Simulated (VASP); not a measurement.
# Ni: the relaxed cell at several levels, part 2 of 3

Aim: relax Ni at several levels and hold each cell against experiment. LASPH is on for some levels and off for others; the table marks which. The start is a cell from a database of measured crystal structures.

VASP 6.6.1, plane waves and PAW; the level of theory is named at each step.

Still holding for the runs below: The cell holds one magnetic atom, so no antiferromagnetic order fits into it. The k-mesh is coarse for a metal.

So far, final volume (Å³): step 2 (relaxation, level PBE) 10.9.

**3. Relaxation with LDA**

This step: LDA, spin-polarised from a ferromagnetic start (one magnetic atom a cell); plane waves and PAW (Ni) (VASP 6.6.1).

LDA, the lowest rung, knows the local density alone.

INCAR

```
SYSTEM = Ni
PREC = Accurate
ENCUT = 520
EDIFF = 1E-06
NELM = 100
ISMEAR = -1
SIGMA = 0.05
LREAL = .FALSE.
ALGO = Normal
GGA = CA
NBANDS = 11
ISPIN = 2
MAGMOM = 1
LMAXMIX = 4
LORBIT = 11
LWAVE = .FALSE.
LCHARG = .FALSE.
KPAR = 2
IBRION = 2
NSW = 60
ISIF = 3
EDIFFG = -0.01
```

POSCAR

```
Ni
1.0
    0.0000000000      1.7793500000      1.7793500000
    1.7793500000      0.0000000000      1.7793500000
    1.7793500000      1.7793500000      0.0000000000
Ni
1
Direct
    0.0000000000      0.0000000000      0.0000000000
```

KPOINTS

```
Automatic mesh
0
Gamma
11 11 11
0 0 0
```

Potentials, in the order of the species: Ni (PBE family, release 64).

Command:

```bash
> mpirun -np 2 vasp_std
```

Output:

```text
[banner, memory and clock lines left out]
running    2 mpi-ranks, on    1 nodes
 distrk:  each k-point on    1 cores,    2 groups
 distr:  one band on    1 cores,    1 groups

 POSCAR found type information on POSCAR Ni
 POSCAR found :  1 types and       1 ions
|                                                                             |
|               ----> ADVICE to this user running VASP <----                  |
|                                                                             |
|     You enforced a specific xc type in the INCAR file but a different       |
|     [... a line on the potential file left out ...]
|     I HOPE YOU KNOW WHAT YOU ARE DOING!                                     |
|                                                                             |

 LDA part: xc-table for (Slater(with rela. corr.)+CA(PZ))
 , standard interpolation
 POSCAR, INCAR and KPOINTS ok, starting setup
 FFT: planning ... GRIDC
 FFT: planning ... GRID_SOFT
 FFT: planning ... GRID
 WAVECAR not read
 entering main loop
       N       E                     dE             d eps       ncg     rms          rms(c)
DAV:   1     0.281630669785E+02    0.28163E+02   -0.46433E+03  2531   0.115E+03
DAV:   2    -0.684959509917E+01   -0.35013E+02   -0.32968E+02  2530   0.173E+02
DAV:   3    -0.780754267652E+01   -0.95795E+00   -0.94572E+00  2786   0.338E+01
DAV:   4    -0.781528790360E+01   -0.77452E-02   -0.77419E-02  2817   0.266E+00
DAV:   5    -0.781545855713E+01   -0.17065E-03   -0.17065E-03  2770   0.383E-01    0.106E+01
DAV:   6    -0.704208730238E+01    0.77337E+00   -0.20855E+01  2941   0.641E+01    0.688E+00
DAV:   7    -0.652931061654E+01    0.51278E+00   -0.39394E+00  2929   0.256E+01    0.154E+00
DAV:   8    -0.651410135729E+01    0.15209E-01   -0.16349E-02  3433   0.116E+00    0.812E-01
DAV:   9    -0.651099421765E+01    0.31071E-02   -0.16246E-03  3674   0.299E-01    0.263E-01
DAV:  10    -0.650978740220E+01    0.12068E-02   -0.14225E-03  3656   0.256E-01    0.464E-02
DAV:  11    -0.650978507219E+01    0.23300E-05   -0.12340E-05  2796   0.369E-02    0.272E-02
DAV:  12    -0.650978558519E+01   -0.51301E-06   -0.36719E-06  1674   0.134E-02
   1 F= -.65097856E+01 E0= -.65021267E+01  d E =-.650979E+01  mag=     0.5707
 curvature:   0.00 expect dE= 0.000E+00 dE for cont linesearch  0.000E+00
 trial: gam= 0.00000 g(F)=  0.197E-61 g(S)=  0.344E+00 ort = 0.000E+00 (trialstep = 0.100E+01)
 search vector abs. value=  0.344E+00
 bond charge predicted
       N       E                     dE             d eps       ncg     rms          rms(c)
DAV:   1    -0.151649914534E+02   -0.86552E+01   -0.11861E+02  2893   0.150E+02    0.285E+01
DAV:   2    -0.788979373182E+01    0.72752E+01   -0.70205E+01  2875   0.138E+02    0.798E+00
DAV:   3    -0.671709325249E+01    0.11727E+01   -0.81029E+00  2932   0.407E+01    0.477E+00
DAV:   4    -0.655271864913E+01    0.16437E+00   -0.13783E-01  3253   0.323E+00    0.266E+00
DAV:   5    -0.648231498462E+01    0.70404E-01   -0.89039E-02  3027   0.205E+00    0.142E+00
DAV:   6    -0.648283571017E+01   -0.52073E-03   -0.28393E-03  2765   0.778E-01    0.275E-01
DAV:   7    -0.648286056705E+01   -0.24857E-04   -0.76285E-05  3513   0.965E-02    0.937E-02
DAV:   8    -0.648286026950E+01    0.29755E-06   -0.58034E-06  3431   0.264E-02
   2 F= -.64828603E+01 E0= -.64775581E+01  d E =0.269253E-01  mag=     0.5660
[...]
3 F= -.66038384E+01 E0= -.65974695E+01  d E =-.940529E-01  mag=     0.5673
 curvature:  -0.20 expect dE=-0.416E-04 dE for cont linesearch -0.416E-04
 ZBRENT: interpolating
 opt :   0.5060  next Energy=    -6.603874 (dE=-0.941E-01)
 bond charge predicted
       N       E                     dE             d eps       ncg     rms          rms(c)
DAV:   1    -0.660479821022E+01   -0.95977E-03   -0.13209E-02  2926   0.176E+00    0.253E-01
DAV:   2    -0.660414562374E+01    0.65259E-03   -0.11637E-02  2977   0.146E+00    0.116E-01
DAV:   3    -0.660390736321E+01    0.23826E-03   -0.15832E-03  2953   0.568E-01    0.407E-02
DAV:   4    -0.660388668365E+01    0.20680E-04   -0.13778E-05  2838   0.267E-02    0.226E-02
DAV:   5    -0.660388394364E+01    0.27400E-05   -0.51509E-06  2630   0.144E-02    0.373E-03
DAV:   6    -0.660388403012E+01   -0.86488E-07   -0.69099E-08  1259   0.284E-03
   4 F= -.66038840E+01 E0= -.65975386E+01  d E =-.940984E-01  mag=     0.5673
 curvature:  -0.17 expect dE=-0.805E-07 dE for cont linesearch -0.805E-07
 trial: gam=-0.00116 g(F)=  0.657E-62 g(S)=  0.465E-06 ort = 0.400E-03 (trialstep = 0.901E+00)
 search vector abs. value=  0.101E-09
 reached required accuracy - stopping structural energy minimisation
```

Run time: 45 s. Hardware: 2 MPI ranks of AMD EPYC 7R43, shared host; peak memory 0.2 GiB; 88 s of CPU time.

OUTCAR, selected parts (step 3):

```text
The static configuration has the point symmetry O_h .

 Found     56 irreducible k-points:

   NELECT =      10.0000    total number of electrons

 E-fermi :  10.0839

 spin component 1
 k-point     1 :       0.0000    0.0000    0.0000
  band No.  band energies     occupation
    ...
      2       7.5400      1.00000
      3       7.5400      1.00000
      4       7.5400      1.00000
      5       8.8311      1.00000
      6       8.8311      1.00000
      7      34.5806      0.00000
      8      38.9592      0.00000
      9      38.9592      0.00000
     10      38.9592      0.00000
     11      42.1956      0.00000

 k-point     2 :       0.0909    0.0000    0.0000
  band No.  band energies     occupation
    ...
      2       7.4465      1.00000
      3       7.6184      1.00000
      4       7.6184      1.00000
      5       8.7990      1.00000
      6       8.7990      1.00000
      7      33.3733      0.00000
      8      36.2870      0.00000
      9      38.3453      0.00000
     10      38.3453      0.00000
     11      43.1338      0.00000

 k-point     3 :       0.1818    0.0000    0.0000
  band No.  band energies     occupation
    ...
      2       7.2427      1.00000
      3       7.7638      1.00000
      4       7.7638      1.00000
      5       8.7896      1.00000
      6       8.7896      1.00000
      7      28.9553      0.00000
      8      35.3757      0.00000
      9      37.4288      0.00000
     10      37.4288      0.00000
     11      43.2376      0.00000

 k-point     4 :       0.2727    0.0000    0.0000
  band No.  band energies     occupation
    ...
      2       7.1886      1.00000
      3       7.7663      1.00000
      4       7.7663      1.00000
      5       8.9930      1.00000
      6       8.9930      1.00000
      7      24.2392      0.00000
      8      34.5528      0.00000
      9      36.7360      0.00000
     10      36.7360      0.00000
     11      42.0696      0.00000

  Total       -0.0017927     -0.0017927     -0.0017927      0.0000000      0.0000000      0.0000000
  in kB       -0.2860172     -0.2860172     -0.2860172      0.0000000      0.0000000      0.0000000
  external PRESSURE =      -0.2860172 kB  Pullay stress =       0.0000000 kB

  energy-cutoff  :      520.00
  volume of cell :       10.04
      direct lattice vectors                 reciprocal lattice vectors
    -0.000000000  1.712386778  1.712386778    -0.291990108  0.291990108  0.291990108
     1.712386778  0.000000000  1.712386778     0.291990108 -0.291990108  0.291990108
     1.712386778  1.712386778 -0.000000000     0.291990108  0.291990108 -0.291990108

 POSITION                                       TOTAL-FORCE (eV/Angst)
 -----------------------------------------------------------------------------------
      0.00000      0.00000      0.00000         0.000000     -0.000000      0.000000
 -----------------------------------------------------------------------------------
    total drift:                               -0.000000     -0.000000     -0.000000

  FREE ENERGIE OF THE ION-ELECTRON SYSTEM (eV)
  ---------------------------------------------------
  free  energy   TOTEN  =        -6.6038840301 eV

  energy  without entropy=       -6.5911932550  energy(sigma->0) =       -6.59753864

 total charge
# of ion       s       p       d       tot
------------------------------------------
    1        0.537   0.575   8.374   9.487

 magnetization (x)
# of ion       s       p       d       tot
------------------------------------------
    1       -0.005  -0.020   0.593   0.568

[... 8 parts as in an earlier step ...]

[... 9 further parts left out ...]
```

CONTCAR:

```
Ni
   1.00000000000000
    -0.0000000000000000    1.7123867777721735    1.7123867777721735
     1.7123867777721737    0.0000000000000000    1.7123867777721735
     1.7123867777721737    1.7123867777721735   -0.0000000000000000
  Ni
     1
Direct
     0.0000000000000000    0.0000000000000000    0.0000000000000000
```

The PAW data sets were made with PBE, though LDA sets exist; this is a small mismatch. After so large a change of volume the plane waves of the start cell no longer fit, so the final stress carries a basis-set error.

The steps of the relaxation:

```tsv
step	energy less that of the first step (eV)	largest force (eV/Å)	pressure (GPa)	volume (Å³)
1	0.0000	0.0000	-21.92	11.27
2	0.0269	0.0000	39.56	8.94
3	-0.0941	0.0000	-0.60	10.07
4	-0.0941	0.0000	-0.03	10.04
```

```tsv
conventional cell, symmetrised	before	after	change
a (Å)	3.559	3.425	-3.8 %
b (Å)	3.559	3.425	-3.8 %
c (Å)	3.559	3.425	-3.8 %
volume (Å³/atom)	11.27	10.04	-10.9 %
```

The relaxed structure:

```xyz
1
Lattice="0.0000 1.7124 1.7124 1.7124 0.0000 1.7124 1.7124 1.7124 0.0000" Properties=species:S:1:pos:R:3 pbc="T T T"
Ni    0.0000    0.0000    0.0000
```

This step gave:

```yaml
free_energy_toten: -6.604 eV
energy_at_zero_smearing: -6.598 eV
fermi_energy: 10.08 eV
pressure: -0.02860 GPa
moment_of_the_cell_from_the_last_line_of_the_log: 0.5673 μB
scf_cycles_over_all_ionic_steps: 36
```

It ends at 10.04 Å³/atom, -10.9 % from the start, with -0.03 GPa left. The conventional cell has a = 3.425 Å.

**4. Relaxation with r2SCAN**

This step: r2SCAN, spin-polarised from a ferromagnetic start (one magnetic atom a cell); plane waves and PAW (Ni) (VASP 6.6.1).

r2SCAN adds the kinetic-energy density, costs more than a GGA and is run with LASPH.

INCAR: that of step 3 with these lines changed.

```diff
@@ -9,3 +9,4 @@
 ALGO = Normal
-GGA = CA
+METAGGA = R2SCAN
+LASPH = .TRUE.
 NBANDS = 11
```

POSCAR is that of step 3.

KPOINTS is that of step 3.

Command:

```bash
> mpirun -np 2 vasp_std
```

Output:

```text
[banner, memory and clock lines left out]
running    2 mpi-ranks, on    1 nodes
[...]
[... a notice as in an earlier step ...]

 LDA part: xc-table for (None), standard interpolation
 POSCAR, INCAR and KPOINTS ok, starting setup
[...]
entering main loop
       N       E                     dE             d eps       ncg     rms          rms(c)
DAV:   1     0.230725788613E+02    0.23073E+02   -0.47719E+03  2523   0.118E+03
DAV:   2    -0.132236936181E+02   -0.36296E+02   -0.34211E+02  2536   0.180E+02
DAV:   3    -0.143041000878E+02   -0.10804E+01   -0.10672E+01  2797   0.368E+01
DAV:   4    -0.143137930417E+02   -0.96930E-02   -0.96896E-02  2826   0.304E+00
[...]
DAV:  13    -0.119106074140E+02    0.14948E-04   -0.45184E-05  2981   0.799E-02    0.743E-03
DAV:  14    -0.119106089260E+02   -0.15120E-05   -0.33177E-06  2432   0.251E-02    0.203E-03
DAV:  15    -0.119106087226E+02    0.20341E-06   -0.28965E-07  1340   0.672E-03
   1 F= -.11910609E+02 E0= -.11904153E+02  d E =-.119106E+02  mag=     0.7866
[... from here on, the cycles between the ionic steps are left out ...]
   2 F= -.11918728E+02 E0= -.11912910E+02  d E =-.811937E-02  mag=     0.6104
   3 F= -.11940051E+02 E0= -.11933255E+02  d E =-.294424E-01  mag=     0.6430
   4 F= -.11940074E+02 E0= -.11933317E+02  d E =-.294653E-01  mag=     0.6404
[...]
reached required accuracy - stopping structural energy minimisation
```

Wall time 3.7 min (2 MPI ranks); peak memory 0.21 GiB; 7.3 min of CPU time.

Parts of OUTCAR (step 4):

```text
  Total       -0.0050374     -0.0050374     -0.0050374      0.0000000      0.0000000     -0.0000000
  in kB       -0.7685127     -0.7685127     -0.7685127      0.0000000      0.0000000     -0.0000000
  external PRESSURE =      -0.7685127 kB  Pullay stress =       0.0000000 kB

 POSITION                                       TOTAL-FORCE (eV/Angst)
 -----------------------------------------------------------------------------------
      1.73812      0.00000      1.73812         0.000000      0.000000     -0.000000
 -----------------------------------------------------------------------------------
    total drift:                               -0.000000     -0.000000     -0.000000

  FREE ENERGIE OF THE ION-ELECTRON SYSTEM (eV)
  ---------------------------------------------------
  free  energy   TOTEN  =       -11.9400740428 eV

  energy  without entropy=      -11.9265608970  energy(sigma->0) =      -11.93331747

 magnetization (x)
# of ion       s       p       d       tot
------------------------------------------
    1       -0.013  -0.045   0.716   0.659

[... 2 parts as in an earlier step ...]

[... 2 further parts left out ...]
[key lines of the parts left out:]
E-fermi :   9.8145
```

SCAN-type functionals tend to overstate the moments of itinerant magnets. The PAW data sets were made with PBE, which is usual practice but a small mismatch for other functionals.

The steps of the relaxation:

```tsv
step	energy less that of the first step (eV)	largest force (eV/Å)	pressure (GPa)	volume (Å³)
1	0.0000	0.0000	-11.97	11.27
2	-0.0081	0.0000	13.24	9.95
3	-0.0294	0.0000	-0.42	10.52
4	-0.0295	0.0000	-0.08	10.50
```

```tsv
conventional cell, symmetrised	before	after	change
a (Å)	3.559	3.476	-2.3 %
b (Å)	3.559	3.476	-2.3 %
c (Å)	3.559	3.476	-2.3 %
volume (Å³/atom)	11.27	10.50	-6.8 %
```

Final coordinates:

```cif
data_structure
_symmetry_space_group_name_H-M 'P 1'
_symmetry_Int_Tables_number 1
_cell_length_a 2.4581
_cell_length_b 2.4581
_cell_length_c 2.4581
_cell_angle_alpha 60.000
_cell_angle_beta 60.000
_cell_angle_gamma 60.000
_cell_volume 10.50
loop_
_atom_site_label
_atom_site_type_symbol
_atom_site_fract_x
_atom_site_fract_y
_atom_site_fract_z
_atom_site_occupancy
Ni1 Ni 0.00000 0.00000 0.00000 1
```

It ends at 10.50 Å³/atom, -6.8 % from the start, with -0.08 GPa left. The conventional cell has a = 3.476 Å.

(Part 2 of 3 ends here.)

[Lines on the potential files, build, host, timing and source positions are cut from VASP's logs without a mark.]

[Logs are printed without paths, hosts, clocks, repeated set-up lines and the standing remarks that a program may print on its own settings, such as how far it seeks lower states.]

[Hosts, paths, dates, database ids (printed as entryN), source tags and the programs' standing remarks are cut or masked in the printed files.]

[A measured line is paired with the nearest computed mode of its activity, which favours agreement.]

[In band tables of VASP the shares of atoms and orbitals are scaled to a sum of 1 inside the atoms' spheres.]
